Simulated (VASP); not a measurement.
Energy against volume of Ag2O (cuprite). Calculation: PW91 GGA, VASP's PBE PAW potentials (set 64) (plane waves; VASP).

```
V (Å³/atom)  E (eV/atom)
-----------  -----------
17.387          -3.60222
17.942          -3.61551
18.497          -3.61976
19.052          -3.61651
19.607          -3.60702
```

Task: Fit a third-order Birch-Murnaghan equation of state.

Result: 
| Property | Result |
|---|---|
| volume per atom | 18.52 Å^3/atom |
| bulk modulus | 71.6 GPa |
| pressure derivative of the bulk modulus | 5.20 |
| lattice constant a | 4.807 Å |

Measured: a 4.745 Å at 15 K (computed value off by +1.3 %), as given by M. K. Gupta et al., Journal of Applied Physics (2014), arXiv:1311.4701. The calculation is for a static lattice, while the measured a holds thermal and zero-point effects, which are part of the difference.

The compound is Ag2O in the cuprite structure. It was relaxed first.
